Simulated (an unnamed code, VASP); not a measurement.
# ZnSe (Stilleite) in two plane-wave programs

Wanted: the spread between two codes on one cell, functional and k mesh. The cell is taken from a series of runs on this material, whose earlier steps may have relaxed, scaled, displaced or heated it; both programs get it as it stands.

Program: the unnamed code. Level of theory: plane waves, with VASP 6.6.1 beside it; PBE. Results are calculated unless marked as measured.

### 1. The structure

It takes space group I-4m2 (No. 119, tetragonal). The conventional cell has a = 4.135 Å, b = 4.135 Å, c = 5.601 Å, α = 90.00°, β = 90.00°, γ = 90.00°. Zn has 4 Se at 2.50 Å nearest. Nearest to Se lie 4 Zn at 2.50 Å. Farther neighbours and most contacts between anions are not listed.

### 2. VASP: zone-centre phonons, PBE

Second derivatives magnify differences that forces hide, and they need a tight electronic threshold.

Lines of VASP's logs that name or quote its potential files are left out.

Input file INCAR:

```
SYSTEM = ZnSe
PREC = Accurate
ENCUT = 500
EDIFF = 1E-08
NELM = 120
ISMEAR = 0
SIGMA = 0.01
LREAL = .FALSE.
ALGO = Normal
GGA = PE
NBANDS = 15
LORBIT = 11
LWAVE = .FALSE.
LCHARG = .FALSE.
ISIF = 2
IBRION = 8
LEPSILON = .TRUE.
LASPH = .TRUE.
GGA_COMPAT = .FALSE.
EFERMI = MIDGAP
KPAR = 2
```

Input file POSCAR:

```
ZnSe
1.0
    0.0000000000      2.9236408086      2.8006116503
    2.9236408086      0.0000000000      2.8006116503
    2.9236408086      2.9236408086      0.0000000000
Zn Se
1 1
Direct
    0.0000000000      0.0000000000      0.0000000000
    0.7500000000      0.7500000000      0.7500000000
```

Input file KPOINTS:

```
Automatic mesh
0
Gamma
12 12 12
0 0 0
```

Potentials, in the order of the species: Zn and Se (PBE family, release 64).

The run is started by

```console
$ mpirun -np 2 vasp_std
```

Numbers of over 12 decimals in the logs are rounded to 6 here.

The program printed:

```text
[banner, memory and clock lines left out]
running    2 mpi-ranks, on    1 nodes
 distrk:  each k-point on    1 cores,    2 groups
 distr:  one band on    1 cores,    1 groups

 POSCAR found type information on POSCAR ZnSe
 POSCAR found :  2 types and       2 ions
 LDA part: xc-table for (Slater+PW92), standard interpolation
 POSCAR, INCAR and KPOINTS ok, starting setup
 FFT: planning ... GRIDC
 FFT: planning ... GRID_SOFT
 FFT: planning ... GRID
 WAVECAR not read
 entering main loop
       N       E                     dE             d eps       ncg     rms          rms(c)
DAV:   1     0.859629011636E+02    0.85963E+02   -0.85994E+03  4890   0.130E+03
DAV:   2    -0.798695997928E+00   -0.86762E+02   -0.81905E+02  5464   0.253E+02
DAV:   3    -0.627043016337E+01   -0.54717E+01   -0.54498E+01  5870   0.628E+01
DAV:   4    -0.631746521258E+01   -0.47035E-01   -0.47027E-01  5877   0.631E+00
DAV:   5    -0.631770075640E+01   -0.23554E-03   -0.23554E-03  6220   0.403E-01    0.434E+00
DAV:   6    -0.604319607489E+01    0.27450E+00   -0.57401E-01  7257   0.244E+01    0.334E+00
DAV:   7    -0.602553470048E+01    0.17661E-01   -0.15531E-01  5534   0.362E+00    0.143E+00
DAV:   8    -0.602544374716E+01    0.90953E-04   -0.43607E-03  5902   0.616E-01    0.430E-01
DAV:   9    -0.602572332057E+01   -0.27957E-03   -0.10668E-03  5807   0.253E-01    0.690E-02
DAV:  10    -0.602581867199E+01   -0.95351E-04   -0.13479E-04  6032   0.938E-02    0.164E-02
DAV:  11    -0.602582754386E+01   -0.88719E-05   -0.26250E-05  5681   0.364E-02    0.524E-03
DAV:  12    -0.602582872882E+01   -0.11850E-05   -0.25403E-06  6227   0.111E-02    0.345E-03
DAV:  13    -0.602582881153E+01   -0.82701E-07   -0.61511E-07  5611   0.654E-03    0.683E-04
DAV:  14    -0.602582885991E+01   -0.48383E-07   -0.48338E-08  6213   0.335E-03    0.439E-04
DAV:  15    -0.602582886427E+01   -0.43608E-08   -0.70404E-09  4405   0.174E-03
   1 F= -.60258289E+01 E0= -.60258289E+01  d E =0.000000E+00
 Linear response reoptimize wavefunctions to high precision
DAV:   1    -0.602582887579E+01   -0.11517E-07   -0.97983E-10  4616   0.322E-04
DAV:   2    -0.602582887578E+01    0.61391E-11   -0.10358E-10  2935   0.105E-04
 Linear response G [H, r] |phi>, progress :
  Direction:   1
       N       E                     dE             d eps       ncg     rms
RMM:   1    -0.500791517710E+02   -0.50079E+02    0.18172E+02  8078   0.671E+01
RMM:   2    -0.530276656416E+02   -0.29485E+01   -0.90349E+00  8343   0.215E+01
RMM:   3    -0.531427066356E+02   -0.11504E+00   -0.13874E-01  8730   0.427E+00
RMM:   4    -0.531650128451E+02   -0.22306E-01    0.64487E-03  9259   0.827E-01
RMM:   5    -0.531672878286E+02   -0.22750E-02    0.32260E-03  9335   0.207E-01
RMM:   6    -0.531677728590E+02   -0.48503E-03    0.35574E-05  9481   0.550E-02
RMM:   7    -0.531678362679E+02   -0.63409E-04   -0.45357E-04  9428   0.168E-02
RMM:   8    -0.531678103834E+02    0.25885E-04   -0.17408E-04  7992   0.545E-03
RMM:   9    -0.531678005867E+02    0.97967E-05   -0.71041E-05  7145   0.193E-03
RMM:  10    -0.531677951542E+02    0.54324E-05   -0.65872E-06  6535   0.821E-04
RMM:  11    -0.531677940517E+02    0.11025E-05   -0.30838E-06  5850   0.440E-04
RMM:  12    -0.531677934114E+02    0.64030E-06    0.52331E-06  5234   0.311E-04
RMM:  13    -0.531677933985E+02    0.12940E-07    0.32274E-06  4622   0.273E-04
RMM:  14    -0.531677934338E+02   -0.35297E-07    0.50119E-06  4124   0.255E-04
RMM:  15    -0.531677931757E+02    0.25808E-06    0.56869E-06  3758   0.259E-04
RMM:  16    -0.531677934492E+02   -0.27346E-06    0.52319E-06  3435   0.253E-04
 Linear response G [H, r] |phi>, progress :
  Direction:   2
       N       E                     dE             d eps       ncg     rms
RMM:   1    -0.474717414547E+02   -0.47472E+02    0.19528E+02  8041   0.675E+01
RMM:   2    -0.507506190901E+02   -0.32789E+01   -0.78679E+00  8313   0.203E+01
RMM:   3    -0.508523960523E+02   -0.10178E+00   -0.51657E-02  8697   0.380E+00
RMM:   4    -0.508744212261E+02   -0.22025E-01    0.10343E-02  9335   0.736E-01
RMM:   5    -0.508767540211E+02   -0.23328E-02    0.38134E-03  9307   0.180E-01
RMM:   6    -0.508772468564E+02   -0.49284E-03    0.55590E-05  9518   0.472E-02
RMM:   7    -0.508773092957E+02   -0.62439E-04   -0.44741E-04  9332   0.145E-02
RMM:   8    -0.508772833679E+02    0.25928E-04   -0.17368E-04  7908   0.467E-03
RMM:   9    -0.508772735256E+02    0.98422E-05   -0.70719E-05  7086   0.175E-03
RMM:  10    -0.508772682700E+02    0.52556E-05   -0.28403E-05  6525   0.778E-04
RMM:  11    -0.508772671096E+02    0.11604E-05    0.63506E-06  5755   0.477E-04
RMM:  12    -0.508772665438E+02    0.56579E-06   -0.12987E-05  5218   0.361E-04
RMM:  13    -0.508772664109E+02    0.13297E-06    0.16918E-05  4703   0.338E-04
RMM:  14    -0.508772665413E+02   -0.13046E-06   -0.15273E-05  4190   0.318E-04
RMM:  15    -0.508772662955E+02    0.24586E-06    0.18776E-05  3810   0.326E-04
[...]
Linear response to external field, progress :
  Direction:   1
       N       E                     dE             d eps       ncg     rms          rms(c)
RMM:   1    -0.840958446529E+00   -0.84096E+00   -0.35589E+00 20938   0.354E+00
RMM:   2    -0.925116940397E+00   -0.84158E-01   -0.15696E-02 24964   0.699E-01    0.144E+00
RMM:   3    -0.893804919971E+00    0.31312E-01   -0.27122E-02 24444   0.873E-01    0.797E-01
[...]
RMM:   5    -0.937664597153E+00   -0.18843E-01   -0.14145E-03 14262   0.229E-01    0.343E-02
RMM:   6    -0.938956715749E+00   -0.12921E-02   -0.64094E-05 14112   0.455E-02    0.192E-02
RMM:   7    -0.940154732059E+00   -0.11980E-02   -0.18859E-05 14267   0.253E-02    0.170E-03
RMM:   8    -0.940227907770E+00   -0.73176E-04   -0.11251E-06 15003   0.356E-03    0.104E-03
RMM:   9    -0.940221974922E+00    0.59328E-05   -0.36804E-07 15061   0.159E-03    0.190E-04
RMM:  10    -0.940229385201E+00   -0.74103E-05   -0.11775E-07 14211   0.378E-04    0.621E-05
RMM:  11    -0.940224237374E+00    0.51478E-05   -0.51132E-08 12191   0.134E-04    0.160E-05
RMM:  12    -0.940223616361E+00    0.62101E-06   -0.82931E-09  8887   0.536E-05    0.259E-06
 change of polarisation eV/A/(eV/A) component  3 :     0.569     0.050     1.726
 dielectric tensor                  component  3 :     2.151     0.188     7.524
 Linear response DOF=           4
 Linear response progress:
  Degree of freedom:   1/  4
       N       E                     dE             d eps       ncg     rms          rms(c)
RMM:   1    -0.211805927620E+00   -0.21181E+00   -0.19073E-02 20024   0.192E+00
RMM:   2    -0.210370937806E+00    0.14350E-02   -0.21646E-03 22742   0.330E-01    0.788E-02
RMM:   3    -0.210046932756E+00    0.32401E-03   -0.28827E-05 25722   0.423E-02    0.478E-02
RMM:   4    -0.209599218838E+00    0.44771E-03   -0.19692E-05 26336   0.307E-02    0.261E-03
RMM:   5    -0.209606800133E+00   -0.75813E-05   -0.49945E-07 27665   0.446E-03    0.753E-04
RMM:   6    -0.209602702473E+00    0.40977E-05   -0.75809E-08 27871   0.139E-03    0.399E-04
RMM:   7    -0.209601903649E+00    0.79882E-06   -0.15713E-08 26544   0.639E-04    0.449E-05
RMM:   8    -0.209601951389E+00   -0.47740E-07   -0.18062E-09 28602   0.109E-04    0.252E-05
RMM:   9    -0.209602084632E+00   -0.13324E-06    0.43155E-10 27224   0.625E-05    0.497E-06
RMM:  10    -0.209602082743E+00    0.18890E-08   -0.40312E-11 26746   0.110E-05    0.320E-06
 first order change of Fermi-energy  -0.14108E-04
 force on displaced ion       1 direction 1 :  -4.818   0.000  -0.000
 Born effective charge ion    1 direction 1 :   2.184   0.000   0.000
 Linear response progress:
  Degree of freedom:   2/  4
       N       E                     dE             d eps       ncg     rms          rms(c)
RMM:   1    -0.211525077114E+00   -0.21153E+00   -0.17676E-02 11802   0.193E+00
RMM:   2    -0.210200447118E+00    0.13246E-02   -0.19862E-03 13287   0.316E-01    0.763E-02
RMM:   3    -0.209869654179E+00    0.33079E-03   -0.27030E-05 14966   0.405E-02    0.465E-02
RMM:   4    -0.209412607579E+00    0.45705E-03   -0.21067E-05 15050   0.315E-02    0.272E-03
RMM:   5    -0.209419555870E+00   -0.69483E-05   -0.60744E-07 16134   0.501E-03    0.763E-04
RMM:   6    -0.209413788803E+00    0.57671E-05   -0.61719E-08 16239   0.141E-03    0.451E-04
RMM:   7    -0.209413679389E+00    0.10941E-06   -0.16457E-08 15495   0.696E-04    0.444E-05
RMM:   8    -0.209413744228E+00   -0.64840E-07   -0.52859E-10 16733   0.107E-04    0.273E-05
RMM:   9    -0.209413852894E+00   -0.10867E-06    0.26470E-10 15866   0.662E-05    0.564E-06
RMM:  10    -0.209413866576E+00   -0.13682E-07    0.70686E-11 16016   0.119E-05    0.287E-06
RMM:  11    -0.209413899579E+00   -0.33003E-07    0.23674E-11 15252   0.900E-06    0.519E-07
RMM:  12    -0.209413897280E+00    0.22996E-08   -0.68060E-11 11322   0.217E-06    0.249E-07
 first order change of Fermi-energy  -0.77577E-04
 force on displaced ion       1 direction 3 :   0.000   0.000  -4.801
 Born effective charge ion    1 direction 3 :   0.000   0.000   2.042
 Linear response progress:
  Degree of freedom:   3/  4
       N       E                     dE             d eps       ncg     rms          rms(c)
RMM:   1    -0.826590626909E-01   -0.82659E-01    0.10692E-01 34806   0.164E+00
RMM:   2    -0.821970195509E-01    0.46204E-03   -0.28864E-03 22221   0.443E-01    0.108E-01
RMM:   3    -0.824301322617E-01   -0.23311E-03   -0.13105E-04 25095   0.897E-02    0.603E-02
RMM:   4    -0.828476123014E-01   -0.41748E-03   -0.42640E-05 25291   0.461E-02    0.760E-03
RMM:   5    -0.828658109517E-01   -0.18199E-04   -0.14578E-06 25345   0.883E-03    0.415E-03
RMM:   6    -0.828573217357E-01    0.84892E-05   -0.12643E-07 25232   0.252E-03    0.153E-03
RMM:   7    -0.828559725375E-01    0.13492E-05   -0.59449E-08 24706   0.106E-03    0.230E-04
RMM:   8    -0.828582600900E-01   -0.22876E-05   -0.35871E-09 25870   0.256E-04    0.561E-05
RMM:   9    -0.828581397529E-01    0.12034E-06   -0.51208E-10 24506   0.136E-04    0.933E-06
RMM:  10    -0.828580828446E-01    0.56908E-07    0.19571E-10 26140   0.219E-05    0.693E-06
RMM:  11    -0.828581128503E-01   -0.30006E-07   -0.28034E-10 24462   0.112E-05    0.219E-06
RMM:  12    -0.828581188119E-01   -0.59617E-08   -0.11973E-10 18367   0.291E-06    0.223E-07
 first order change of Fermi-energy   0.12164E-03
 force on displaced ion       2 direction 1 :  -4.779  -0.000   0.000
 Born effective charge ion    2 direction 1 :  -2.190   0.000   0.000
 Linear response progress:
  Degree of freedom:   4/  4
       N       E                     dE             d eps       ncg     rms          rms(c)
RMM:   1    -0.825596085624E-01   -0.82560E-01    0.10257E-01 20048   0.162E+00
RMM:   2    -0.820413129178E-01    0.51830E-03   -0.29438E-03 13257   0.438E-01    0.104E-01
RMM:   3    -0.822503868742E-01   -0.20907E-03   -0.12378E-04 14573   0.863E-02    0.585E-02
RMM:   4    -0.826459599112E-01   -0.39557E-03   -0.36231E-05 14613   0.429E-02    0.728E-03
RMM:   5    -0.826683618313E-01   -0.22402E-04   -0.10995E-06 14837   0.757E-03    0.403E-03
RMM:   6    -0.826598598638E-01    0.85020E-05   -0.13009E-07 14595   0.232E-03    0.106E-03
RMM:   7    -0.826590619995E-01    0.79786E-06   -0.29447E-08 14533   0.817E-04    0.179E-04
RMM:   8    -0.826609913972E-01   -0.19294E-05    0.75188E-11 14733   0.204E-04    0.523E-05
RMM:   9    -0.826608473627E-01    0.14403E-06    0.39468E-09 14371   0.120E-04    0.786E-06
RMM:  10    -0.826608080019E-01    0.39361E-07    0.45190E-09 14814   0.162E-05    0.661E-06
RMM:  11    -0.826608353806E-01   -0.27379E-07    0.37116E-09 13690   0.960E-06    0.184E-06
RMM:  12    -0.826608414929E-01   -0.61124E-08    0.40988E-09 10465   0.243E-06    0.232E-07
 first order change of Fermi-energy   0.76920E-03
 force on displaced ion       2 direction 3 :   0.000   0.000  -4.707
 Born effective charge ion    2 direction 3 :   0.000   0.000  -2.048
 Born effective charges drift removed
 Linear response finished
```

From OUTCAR (step 2):

```text
ion  position               nearest neighbor table
   1  0.000  0.000  0.000-   2 2.50   2 2.50   2 2.50   2 2.50
   2  0.750  0.750  0.750-   1 2.50   1 2.50   1 2.50   1 2.50

  LATTYP: Found a body centered tetragonal cell.
 ALAT       =     4.1346524830
 C/A-ratio  =     1.3547023174

 Subroutine GETGRP returns: Found  8 space group operations
 (whereof  8 operations were pure point group operations)

The static configuration has the point symmetry D_2d.

 Found    163 irreducible k-points:

   k-points           NKPTS =    163   k-points in BZ     NKDIM =    163   number of bands    NBANDS=     15

   dimension x,y,z NGX =    30 NGY =   30 NGZ =   30
   dimension x,y,z NGXF=    60 NGYF=   60 NGZF=   60

   ENCUT  =  500.0 eV  36.75 Ry    6.06 a.u.   7.38  7.38  7.54*2*pi/ulx,y,z

   NELECT =      18.0000    total number of electrons

 k-points in reciprocal lattice and weights: Automatic mesh
   0.00000000  0.00000000  0.00000000       0.001
   0.08333333  0.00000000  0.00000000       0.005
   0.16666667  0.00000000  0.00000000       0.005
   0.25000000  0.00000000  0.00000000       0.005
   0.33333333  0.00000000  0.00000000       0.005
   0.41666667  0.00000000  0.00000000       0.005
   0.50000000  0.00000000  0.00000000       0.002
   0.08333333  0.08333333  0.00000000       0.001
   0.16666667  0.08333333  0.00000000       0.005
[...]
-0.33333333  0.16666667  0.50000000       0.002
  -0.25000000  0.25000000  0.50000000       0.001

 average (electrostatic) potential at core
       1 -37.4054       2 -56.2911

  Total       -0.3558230     -0.3558230      0.0556967      0.0000000     -0.0000000      0.0000000
  in kB      -11.9073090    -11.9073090      1.8638419      0.0000000     -0.0000000      0.0000000
  external PRESSURE =      -7.3169253 kB  Pullay stress =       0.0000000 kB

  energy-cutoff  :      500.00
  volume of cell :       47.88
      direct lattice vectors                 reciprocal lattice vectors
     0.000000000  2.923640809  2.800611650    -0.171019640  0.171019640  0.178532429
     2.923640809  0.000000000  2.800611650     0.171019640 -0.171019640  0.178532429
     2.923640809  2.923640809  0.000000000     0.171019640  0.171019640 -0.178532429

 POSITION                                       TOTAL-FORCE (eV/Angst)
 -----------------------------------------------------------------------------------
      0.00000      0.00000      0.00000        -0.000000     -0.000000     -0.000000
      4.38546      4.38546      4.20092         0.000000      0.000000      0.000000
 -----------------------------------------------------------------------------------
    total drift:                                0.000001      0.000001     -0.000002

 MACROSCOPIC STATIC DIELECTRIC TENSOR (including local field effects in DFT)
 ------------------------------------------------------
           7.597262     0.000000     0.000000
           0.000000     7.597262     0.000000
           0.000000     0.000000     7.523822
 ------------------------------------------------------

 PIEZOELECTRIC TENSOR (including local field effects)  for field in x, y, z        (C/m^2)
          XX          YY          ZZ          XY          YZ          ZX
  --------------------------------------------------------------------------------
  x     0.00000     0.00000     0.00000     0.00000     0.70420     0.00000
  y     0.00000     0.00000     0.00000     0.00000     0.00000     0.70420
  z     0.00000     0.00000     0.00000     0.75984     0.00000     0.00000

 BORN EFFECTIVE CHARGES (including local field effects) (in |e|, cummulative output)
 ---------------------------------------------------------------------------------
 ion    1
    1     2.18769    -0.00000    -0.00000
    2     0.00000     2.18769    -0.00000
    3     0.00000     0.00000     2.04474
 ion    2
    1    -2.18769     0.00000     0.00000
    2    -0.00000    -2.18769     0.00000
    3     0.00000     0.00000    -2.04474

 Eigenvectors and eigenvalues of the dynamical matrix
 ----------------------------------------------------

   1 f  =    5.727070 THz    35.984239 2PiTHz  191.034476 cm-1    23.685246 meV
             X         Y         Z           dx          dy          dz
      0.000000  0.000000  0.000000    -0.740950    0.000000    0.000000
      4.385461  4.385461  4.200917     0.671560    0.000000    0.000000

   2 f  =    5.727070 THz    35.984239 2PiTHz  191.034476 cm-1    23.685246 meV
             X         Y         Z           dx          dy          dz
      0.000000  0.000000  0.000000     0.000000   -0.740950    0.000000
      4.385461  4.385461  4.200917     0.000000    0.671560    0.000000

   3 f  =    5.702028 THz    35.826896 2PiTHz  190.199169 cm-1    23.581681 meV
             X         Y         Z           dx          dy          dz
      0.000000  0.000000  0.000000     0.000000    0.000000    0.742913
      4.385461  4.385461  4.200917     0.000000    0.000000   -0.669388

   4 f/i=    0.011524 THz     0.072411 2PiTHz    0.384416 cm-1     0.047661 meV
             X         Y         Z           dx          dy          dz
      0.000000  0.000000  0.000000     0.000000    0.671560    0.000000
      4.385461  4.385461  4.200917     0.000000    0.740950    0.000000

   5 f/i=    0.011524 THz     0.072411 2PiTHz    0.384416 cm-1     0.047661 meV
             X         Y         Z           dx          dy          dz
      0.000000  0.000000  0.000000    -0.671560    0.000000    0.000000
      4.385461  4.385461  4.200917    -0.740950    0.000000    0.000000

   6 f/i=    0.028168 THz     0.176986 2PiTHz    0.939588 cm-1     0.116494 meV
             X         Y         Z           dx          dy          dz
      0.000000  0.000000  0.000000     0.000000    0.000000   -0.669388
      4.385461  4.385461  4.200917     0.000000    0.000000   -0.742913

 MACROSCOPIC STATIC DIELECTRIC TENSOR IONIC CONTRIBUTION
 ------------------------------------------------------
           3.769675     0.000000    -0.000000
           0.000000     3.769675    -0.000000
          -0.000000    -0.000000     3.323900
 ------------------------------------------------------

 ELASTIC MODULI CONTR FROM IONIC RELAXATION (kBar)
 Direction    XX          YY          ZZ          XY          YZ          ZX
 --------------------------------------------------------------------------------
 XX           0.0000      0.0000      0.0000      0.0000      0.0000      0.0000
 YY           0.0000      0.0000      0.0000      0.0000      0.0000      0.0000
 ZZ           0.0000      0.0000      0.0000      0.0000      0.0000      0.0000
 XY           0.0000      0.0000      0.0000   -106.7712      0.0000      0.0000
 YZ           0.0000      0.0000      0.0000      0.0000   -116.9103      0.0000
 ZX           0.0000      0.0000      0.0000      0.0000      0.0000   -105.3345
 --------------------------------------------------------------------------------

 PIEZOELECTRIC TENSOR IONIC CONTR  for field in x, y, z        (C/m^2)
          XX          YY          ZZ          XY          YZ          ZX
  --------------------------------------------------------------------------------
  x     0.00000     0.00000     0.00000     0.00000    -0.62467     0.00000
  y     0.00000     0.00000     0.00000     0.00000    -0.00000    -0.59294
  z     0.00000     0.00000     0.00000    -0.56056     0.00000     0.00000
```

With a direct gap this small, the dielectric response converges slowly with the mesh, so tensor and charges are uncertain; a mesh that holds the point of the least gap tends to give too large a tensor.

[end of part 1 of 2]

[Lines on the potential files, build, host, timing and source positions are cut from VASP's logs without a mark.]

[Logs are printed without paths, hosts, clocks, repeated set-up lines and the standing remarks that a program may print on its own settings, such as how far it seeks lower states.]

[Hosts, paths, dates, database ids (printed as entryN), source tags and the programs' standing remarks are cut or masked in the printed files.]

[VASP runs that did not converge can be left out without a line of their own.]
